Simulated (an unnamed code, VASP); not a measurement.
# H8C2BrN (ionic liquid ethylammonium Br- at 410 K): VASP beside the unnamed code

Wanted: the spread between two codes on one cell, functional and k mesh. The cell is taken from a series of runs on this material, whose earlier steps may have relaxed, scaled, displaced or heated it; both programs get it as it stands.

Main program and level: unnamed code; plane waves, with VASP 6.6.1 beside it; PBE with D3(BJ).

### 1. The starting structure

The cell holds 144 atoms: 24 C, 12 N, 96 H and 12 Br. Cell: a = 11.655 Å, b = 11.655 Å, c = 11.655 Å, α = 90.0°, β = 90.0°, γ = 90.0°. As first built, before any earlier steps moved the atoms or strained the cell (in the runner's words): 12 ethylammonium, 12 Br- placed at random, at 1.59 g/cm^3; overlaps pushed apart, then 10 ps at 700 K with Joung-Cheatham ions (J. Phys. Chem. B 112, 9020 (2008)); MMFF94 bonds, angles, torsions, charges and radii (Halgren, J. Comput. Chem. 17, 490 (1996)) in harmonic and 12-6 forms; charges of ions scaled by 0.8. Snapshot after 30 ps at 410 K and fixed volume.

### 2. VASP: single point, PBE with D3(BJ)

With cell and atoms fixed, the geometry can't cause a difference; cores, projectors, grids and the points listed under the comparison can.

Lines of VASP's logs that name or quote its potential files are left out.

Contents of INCAR:

```
SYSTEM = H8C2BrN
PREC = Accurate
ENCUT = 600
EDIFF = 1E-06
NELM = 120
ISMEAR = 0
SIGMA = 0.01
LREAL = Auto
ALGO = Normal
GGA = PE
IVDW = 12
NBANDS = 268
LORBIT = 11
LWAVE = .FALSE.
LCHARG = .FALSE.
ISIF = 2
LASPH = .TRUE.
GGA_COMPAT = .FALSE.
EFERMI = MIDGAP
```

Contents of POSCAR:

```
H8C2BrN
1.0
   11.6545600000      0.0000000000      0.0000000000
    0.0000000000     11.6545600000      0.0000000000
    0.0000000000      0.0000000000     11.6545600000
C N H Br
24 12 96 12
Direct
    0.0892900000      0.0054800000      0.2559600000
    0.0099700000      0.1031100000      0.2855400000
    0.6130500000      0.4462500000      0.7972600000
    0.5865700000      0.5717400000      0.8073100000
    0.8466800000      0.3569700000      0.1593200000
    0.8472800000      0.4304200000      0.0584300000
    0.1585000000      0.3959400000      0.5778200000
    0.1585300000      0.2770300000      0.6207800000
    0.3092400000      0.8656800000      0.2805400000
    0.3756900000      0.7640600000      0.2565900000
    0.6780800000      0.5720300000      0.4539600000
    0.5822700000      0.4877400000      0.4693600000
    0.4471400000      0.1633400000      0.7640200000
    0.3571300000      0.0697700000      0.7665100000
    0.5030800000      0.1845400000      0.0817200000
    0.3784600000      0.2177300000      0.0699400000
    0.9235600000      0.7344800000      0.3346000000
    0.9804300000      0.6815600000      0.4346500000
    0.1858300000      0.8182300000      0.0067500000
    0.2287700000      0.7808600000      0.8882500000
    0.6899900000      0.8450400000      0.5853000000
    0.7159000000      0.9522800000      0.6513800000
    0.8384900000      0.7965300000      0.0637400000
    0.8741100000      0.9048100000      0.9976600000
    0.0797900000      0.2128100000      0.2725200000
    0.4615900000      0.5832800000      0.8298500000
    0.9543400000      0.4332000000      0.0011300000
    0.0585300000      0.2556700000      0.6986700000
    0.4928700000      0.7999500000      0.2486500000
    0.6019200000      0.3943100000      0.3887000000
[... 108 atom lines left out ...]
    0.7030000000      0.9824100000      0.2972700000
    0.3560800000      0.7207300000      0.6105400000
    0.8662900000      0.2937600000      0.4754300000
    0.5157800000      0.8488300000      0.9580600000
    0.2322400000      0.4463600000      0.8636000000
    0.7997800000      0.1848300000      0.8065600000
```

Contents of KPOINTS:

```
Automatic mesh
0
Gamma
1 1 1
0 0 0
```

Potentials, in the order of the species: C, N, H and Br (PBE family, release 64).

Run with:

```
$ export OMP_NUM_THREADS=3
$ mpirun -np 1 vasp_gam
```

Numbers of over 12 decimals in the logs are rounded to 6 here.

What it wrote:

```text
[banner, memory and clock lines left out]
running    1 mpi-ranks, on    1 nodes
[...]
Offloading initialized ...    1 GPUs detected
[...]
LDA part: xc-table for (Slater+PW92), standard interpolation
 POSCAR, INCAR and KPOINTS ok, starting setup
[...]
entering main loop
       N       E                     dE             d eps       ncg     rms          rms(c)
DAV:   1     0.258632228915E+04    0.25863E+04   -0.17548E+05   544   0.126E+03
DAV:   2    -0.397740684365E+03   -0.29841E+04   -0.28063E+04   676   0.268E+02
DAV:   3    -0.752177049213E+03   -0.35444E+03   -0.35144E+03   664   0.933E+01
DAV:   4    -0.761915342315E+03   -0.97383E+01   -0.96891E+01   680   0.181E+01
[...]
DAV:  16    -0.702979517188E+03   -0.77209E-06   -0.11788E-04   688   0.216E-02    0.114E-02
DAV:  17    -0.702979519717E+03   -0.25286E-05   -0.96748E-06   640   0.633E-03    0.676E-03
DAV:  18    -0.702979520672E+03   -0.95499E-06   -0.24506E-06   576   0.363E-03
   1 F= -.71125635E+03 E0= -.71125635E+03  d E =0.000000E+00
```

OUTCAR, selected parts (step 2):

```text
  FREE ENERGIE OF THE ION-ELECTRON SYSTEM (eV)
  ---------------------------------------------------
  free  energy   TOTEN  =      -711.2563520111 eV

  energy  without entropy=     -711.2563520111  energy(sigma->0) =     -711.25635201
```

The run ends at a pressure of 2.02 GPa, with forces up to 5.7 eV/Å.

(Continued in part 2 of 2.)

[Lines on the potential files, build, host, timing and source positions are cut from VASP's logs without a mark.]

[Logs are printed without paths, hosts, clocks, repeated set-up lines and the standing remarks that a program may print on its own settings, such as how far it seeks lower states.]

[Hosts, paths, dates, database ids (printed as entryN), source tags and the programs' standing remarks are cut or masked in the printed files.]

[VASP runs that did not converge can be left out without a line of their own.]

[The MMFF94 radii named for the starting cell were scaled by 0.96; in molecules described by MMFF94, hydrogen bound to N, O or S took a small fixed 12-6 site in their place.]
